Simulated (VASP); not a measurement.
# BaWO4 (P1) in VASP: single point with PBEsol

Aim: the single point of BaWO4 with PBEsol.

Program: VASP 6.6.1. These are calculated values, not measurements. Logs are shortened: lines on timing, memory, paths and dates and some standing lists are left out, and cuts for length are marked.

### Step 1. The cell of the first run

The typed cell holds 12 atoms: a = 7.551 Å, b = 7.551 Å, c = 5.708 Å, α = 112.19°, β = 112.19°, γ = 114.92°.

### Step 2. Single point, PBEsol (atoms moved at random)

The input, INCAR:

```
PREC = Accurate ; ENCUT = 520
EDIFF = 1E-7 ; ISMEAR = -1
SIGMA = 0.05 ; LREAL = False
LASPH = True ; NELM = 100
ALGO = Normal ; ISIF = 2
LWAVE = False ; LCHARG = True
GGA = PS ; LVHAR = True
NBANDS = 60 ; KPAR = 4
```

The input, KPOINTS:

```
Automatic mesh
0
Gamma
  5 5 7
```

The input, POSCAR:

```
BaWO4
1.0
    4.0614990892     -6.3659820000      0.0000000000
    4.0614990892      6.3659820000      0.0000000000
   -4.0080547132      0.0000000000      4.0643706322
W Ba O
2 2 8
Direct
    0.6245210000      0.3826570000      0.7459480000
    0.3744520000      0.6141180000      0.2537190000
    0.1309860000      0.8741840000      0.7534610000
    0.8632380000      0.1189180000      0.2411840000
    0.3132620000      0.2303300000      0.3882150000
    0.7736170000      0.6800650000      0.1231040000
    0.6810240000      0.7615510000      0.6094440000
    0.2368150000      0.3305350000      0.9017840000
    0.1602490000      0.5656470000      0.3338330000
    0.4303390000      0.8307780000      0.1622020000
    0.8360740000      0.4325570000      0.6641920000
    0.5734120000      0.1703930000      0.8452010000
```

Potentials or basis: VASP PAW PBE potentials, release 64 (W_sv, Ba_sv, O).

Launch:

```bash
$ cat potpaw_PBE.64/W_sv/POTCAR potpaw_PBE.64/Ba_sv/POTCAR potpaw_PBE.64/O/POTCAR > POTCAR
$ mpirun -np 4 vasp_std > vasp.out
```

OUTCAR:

```text
PREC = Accurate
   ENCUT = 520
   EDIFF = 1E-7
   ISMEAR = -1
   LREAL = False
   LASPH = True
   NELM = 100
   ISIF = 2
   GGA = PS

 ion  position               nearest neighbor table
   1  0.625  0.383  0.746-  11 1.76   6 1.83   5 1.83  12 1.84   3 4.02   3 4.04   3 4.10   3 4.10

   2  0.374  0.614  0.254-   8 1.73   9 1.77   7 1.81  10 1.83   4 4.02   4 4.04   4 4.09   4 4.12

   3  0.131  0.874  0.753-   6 2.78   9 2.80   7 2.81  10 2.81  12 2.82  11 2.82   5 2.83   8 2.86
                             1 4.02   1 4.04   1 4.10   1 4.10   4 4.20   4 4.29   4 4.33   4 4.34
   4  0.863  0.119  0.241-  12 2.77  10 2.79   5 2.80  11 2.82   7 2.82   6 2.82   9 2.84   8 2.89
                             2 4.02   2 4.04   2 4.09   2 4.12   3 4.20   3 4.29   3 4.33   3 4.34
   5  0.313  0.230  0.388-   1 1.83   4 2.80   3 2.83
   6  0.774  0.680  0.123-   1 1.83   3 2.78   4 2.82
   7  0.681  0.762  0.609-   2 1.81   3 2.81   4 2.82
   8  0.237  0.331  0.902-   2 1.73   3 2.86   4 2.89
   9  0.160  0.566  0.334-   2 1.77   3 2.80   4 2.84
  10  0.430  0.831  0.162-   2 1.83   4 2.79   3 2.81
  11  0.836  0.433  0.664-   1 1.76   3 2.82   4 2.82
  12  0.573  0.170  0.845-   1 1.84   4 2.77   3 2.82

  LATTYP: Found a base centered monoclinic cell.
 ALAT       =     8.1229981784
 B/A-ratio  =     1.5673971261
 C/A-ratio  =     0.7027215172
 COS(beta)  =    -0.7021566830

  Lattice vectors:

 A1 = (   4.0614990892,  -6.3659820000,   0.0000000000)
 A2 = (   4.0614990892,   6.3659820000,   0.0000000000)
 A3 = (  -4.0080547132,   0.0000000000,   4.0643706322)

Analysis of symmetry for initial positions (statically):
=====================================================================
 Subroutine PRICEL returns:
 Original cell was already a primitive cell.

 Routine SETGRP: Setting up the symmetry group for a
 base centered monoclinic supercell.

 Subroutine GETGRP returns: Found  1 space group operations
 (whereof  1 operations were pure point group operations)
 out of a pool of  4 trial point group operations.

The static configuration has the point symmetry C_1 .

Analysis of symmetry for dynamics (positions and initial velocities):
=====================================================================
 Subroutine PRICEL returns:
 Original cell was already a primitive cell.

 Routine SETGRP: Setting up the symmetry group for a
 base centered monoclinic supercell.

 Subroutine GETGRP returns: Found  1 space group operations
 (whereof  1 operations were pure point group operations)
 out of a pool of  4 trial point group operations.

The dynamic configuration has the point symmetry C_1 .

 Subroutine INISYM returns: Found  1 space group operations
 (whereof  1 operations are pure point group operations),
 and found     1 'primitive' translations

----------------------------------------------------------------------------------------

                                     Primitive cell

  volume of cell :     210.1721

  direct lattice vectors                    reciprocal lattice vectors
     4.061499089 -6.365982000  0.000000000     0.123107254 -0.078542478  0.121401480
     4.061499089  6.365982000  0.000000000     0.123107254  0.078542478  0.121401480
    -4.008054713  0.000000000  4.064370632     0.000000000  0.000000000  0.246040554

  length of vectors
     7.551258284  7.551258284  5.708205604     0.189901649  0.189901649  0.246040554

  position of ions in fractional coordinates (direct lattice)
     0.624521000  0.382657000  0.745948000
     0.374452000  0.614118000  0.253719000
     0.130986000  0.874184000  0.753461000
     0.863238000  0.118918000  0.241184000
     0.313262000  0.230330000  0.388215000
     0.773617000  0.680065000  0.123104000
     0.681024000  0.761551000  0.609444000
     0.236815000  0.330535000  0.901784000
     0.160249000  0.565647000  0.333833000
     0.430339000  0.830778000  0.162202000
     0.836074000  0.432557000  0.664192000
     0.573412000  0.170393000  0.845201000

  ion indices of the primitive-cell ions
   primitive index   ion index
                 1           1
                 2           2
                 3           3
                 4           4
                 5           5
                 6           6
                 7           7
                 8           8
                 9           9
                10          10
                11          11
                12          12

----------------------------------------------------------------------------------------

 KPOINTS: Automatic mesh

Automatic generation of k-mesh.
 Grid dimensions read from file:
 generate k-points for:    5    5    7

 Generating k-lattice:

  Cartesian coordinates                     Fractional coordinates (reciprocal lattice)
     0.024621451 -0.015708496  0.024280296     0.200000000 -0.000000000  0.000000000
     0.024621451  0.015708496  0.024280296    -0.000000000  0.200000000  0.000000000
     0.000000000  0.000000000  0.035148651     0.000000000  0.000000000  0.142857143

  Length of vectors
     0.037980330  0.037980330  0.035148651

  Shift w.r.t. Gamma in fractional coordinates (k-lattice)
     0.000000000  0.000000000  0.000000000

 Subroutine IBZKPT returns following result:
 ===========================================

 Found     88 irreducible k-points:

 Following reciprocal coordinates:
            Coordinates               Weight
  0.000000  0.000000  0.000000      1.000000
  0.200000 -0.000000  0.000000      2.000000
  0.000000 -0.200000 -0.000000      2.000000
  0.400000 -0.000000  0.000000      2.000000
  0.000000 -0.400000 -0.000000      2.000000
  0.200000  0.200000  0.000000      2.000000
[... 16 lines left out ...]
  0.200000  0.200000  0.142857      2.000000
  0.400000  0.200000  0.142857      2.000000
 [... further k-points ...]
   k-points           NKPTS =     88   k-points in BZ     NKDIM =     88   number of bands    NBANDS=     60
   number of dos      NEDOS =    301   number of ions     NIONS =     12
   total plane-waves  NPLWV = 131712
   dimension x,y,z NGX =    56 NGY =   56 NGZ =   42
   dimension x,y,z NGXF=   112 NGYF=  112 NGZF=   84
   ions per type =               2   2   8
   NGX,Y,Z   is equivalent  to a cutoff of  12.33, 12.33, 12.23 a.u.
   NGXF,Y,Z  is equivalent  to a cutoff of  24.66, 24.66, 24.46 a.u.
 SYSTEM =  unknown system
   PREC   = accura    normal or accurate (medium, high low for compatibility)
   ISTART =      0    job   : 0-new  1-cont  2-samecut
   ICHARG =      2    charge: 1-file 2-atom 10-const
   ISPIN  =      1    spin polarized calculation?
   LNONCOLLINEAR =      F non collinear calculations
   LSORBIT =      F    spin-orbit coupling
   LASPH  =      T    aspherical Exc in radial PAW
   ENCUT  =  520.0 eV  38.22 Ry    6.18 a.u.  14.04 14.04 10.61*2*pi/ulx,y,z
   NELM   =    100;   NELMIN=  2; NELMDL= -5     # of ELM steps
   EDIFF  = 0.1E-06   stopping-criterion for ELM
   LREAL  =      F    real-space projection
   EDIFFG = 0.1E-05   stopping-criterion for IOM
   NSW    =      0    number of steps for IOM
   IBRION =     -1    ionic relax: 0-MD 1-quasi-New 2-CG
   NFREE  =      0    steps in history (QN), initial steepest desc. (CG)
   ISIF   =      2    stress and relaxation
   ISYM   =      2    0-nonsym 1-usesym 2-fastsym
   POTIM  = 0.5000    time-step for ionic-motion
   TEBEG  =    0.0;   TEEND  =   0.0 temperature during run
   PSTRESS=    0.0 pullay stress
   NELECT =      96.0000    total number of electrons
   NUPDOWN=      -1.0000    fix difference up-down
   EMIN   =  10.00;   EMAX   =-10.00  energy-range for DOS
   EFERMI =   0.00;   METHOD = LEGACY
   ISMEAR =    -1;   SIGMA  =   0.05  broadening in eV -4-tet -1-fermi 0-gaus
   EFERMI_NEDOS =   21; number of points for ismear=-14 and -15
   IALGO  =     38    algorithm
   IMIX   =      4    mixing-type and parameters
     AMIX     =   0.40;   BMIX     =  1.00
     AMIX_MAG =   1.60;   BMIX_MAG =  1.00
  volume/ion in A,a.u.               =      17.51       118.19
  Fermi-wavevector in a.u.,A,eV,Ry     =   1.260783  2.382534 21.627452  1.589573
  Thomas-Fermi vector in A             =   2.394275
   LORBIT       =      0    0 simple, 1 ext, 2 COOP (PROOUT), +10 PAW based schemes
   GGA     = PS    functional components
   LHFCALC =     F    Hartree Fock is set to
   AEXX    =    0.0000 exact exchange contribution
   IVDW    =     0    specifies the selected vdW correction
   LEPSILON=     F    determine dielectric tensor
   LRPA    =     F    only Hartree local field effects (RPA)
 non-spin polarized calculation
  energy-cutoff  :      520.00
  volume of cell :      210.17
 maximum number of plane-waves:      5685
   NGX = 29   NGY = 29   NGZ = 21

 number of electron      95.9999999 magnetization

 Free energy of the ion-electron system (eV)
  ---------------------------------------------------
  ext. energy  EPLUGINS =         0.00000000
  ---------------------------------------------------
  free energy    TOTEN  =      -104.74898493 eV

  energy without entropy =     -104.74898493  energy(sigma->0) =     -104.74898493

 E-fermi :   1.6083     XC(G=0):  -9.6126

 val. band max:        0.4490685301   @ k =   0.0000   0.0000   0.0000
 cond. band min:       4.8479479435   @ k =  -0.4000   0.4000   0.0000
 fundamental gap:      4.3988794134
 Fermi energy:         1.6083204576

 k-point     1 :       0.0000    0.0000    0.0000
  band No.  band energies     occupation
      1     -72.9199      2.00000
      2     -72.7066      2.00000
      3     -37.3845      2.00000
      4     -37.2767      2.00000
      5     -37.2567      2.00000
      6     -37.2521      2.00000
[... 1501 lines left out ...]
     59       7.4174      0.00000
     60       7.6398      0.00000

 [... further k-points ...]

------------------------ aborting loop because EDIFF is reached ----------------------------------------

  FORCE on cell =-STRESS in cart. coord.  units (eV):
  Direction    XX          YY          ZZ          XY          YZ          ZX
  --------------------------------------------------------------------------------------
  -------------------------------------------------------------------------------------
  Total       -4.1179063     -3.0490323     -2.7527883     -3.1859563      3.2742019      0.1901799
  in kB      -31.3914930    -23.2432867    -20.9849692    -24.2870814     24.9597927      1.4497733
  external PRESSURE =     -25.2065829 kB  Pullay stress =       0.0000000 kB

 VOLUME and BASIS-vectors are now :
 -----------------------------------------------------------------------------
  energy-cutoff  :      520.00
  volume of cell :      210.17
      direct lattice vectors                 reciprocal lattice vectors
     4.061499089 -6.365982000  0.000000000     0.123107254 -0.078542478  0.121401480
     4.061499089  6.365982000  0.000000000     0.123107254  0.078542478  0.121401480
    -4.008054713  0.000000000  4.064370632     0.000000000  0.000000000  0.246040554

 POSITION                                       TOTAL-FORCE (eV/Angst)
 -----------------------------------------------------------------------------------
      1.10085     -1.53970      3.03181        -2.666586      0.727504      1.200490
      2.99816      1.52571      1.03121         2.742689      1.542220      1.698440
      1.06258      4.73119      3.06234         0.013683      0.100206     -0.038751
      3.02235     -4.73833      0.98026        -0.000911     -0.173213      0.036339
      0.65181     -0.52794      1.57785         0.346116     -0.409292      0.515856
      5.41072     -0.59555      0.50034         0.255375     -0.289460     -0.948866
      3.41633      0.51263      2.47701        -0.212489      0.002414      0.135105
     -1.31011      0.59662      3.66518        -0.848239     -1.544526     -2.250596
      1.61021      2.58076      1.35682        -0.995783      0.419998      0.457657
      4.47191      2.54919      0.65925        -0.602862     -0.393889      0.056166
      2.49043     -2.56878      2.69952         1.030310     -0.603396     -0.534172
     -0.36665     -2.56561      3.43521         0.938697      0.621434     -0.327669
 -----------------------------------------------------------------------------------
    total drift:                               -0.000152     -0.000321     -0.000437

  FREE ENERGIE OF THE ION-ELECTRON SYSTEM (eV)
  ---------------------------------------------------
  free  energy   TOTEN  =      -104.7489849303 eV

  energy  without entropy=     -104.7489849302  energy(sigma->0) =     -104.74898493
```

Wall time 15 min (4 MPI ranks of AMD EPYC 7R43 (Zen 3), shared host); peak memory 0.92 GiB.

Results:

```yaml
Free_energy: -104.7490 eV
Pressure: -2.5 GPa
Largest_force: 3.576 eV/Å
Band_gap_on_the_k_mesh: 4.40 eV, indirect (least direct gap 4.44 eV)
```

Forces in eV/Å, atoms in the order of the input:
```
W   -2.667  0.728  1.200
W    2.743  1.542  1.698
Ba   0.014  0.100 -0.039
Ba  -0.001 -0.173  0.036
O    0.346 -0.409  0.516
O    0.255 -0.289 -0.949
O   -0.212  0.002  0.135
O   -0.848 -1.545 -2.251
O   -0.996  0.420  0.458
O   -0.603 -0.394  0.056
O    1.030 -0.603 -0.534
O    0.939  0.621 -0.328
```

Caveat: the cell differs from its parent crystal (atoms moved at random); the PAW data sets were made with another functional, which shifts forces and pressure a little; spin-orbit coupling is left out, which moves the levels of the heavy elements. A k mesh can miss the band edges.
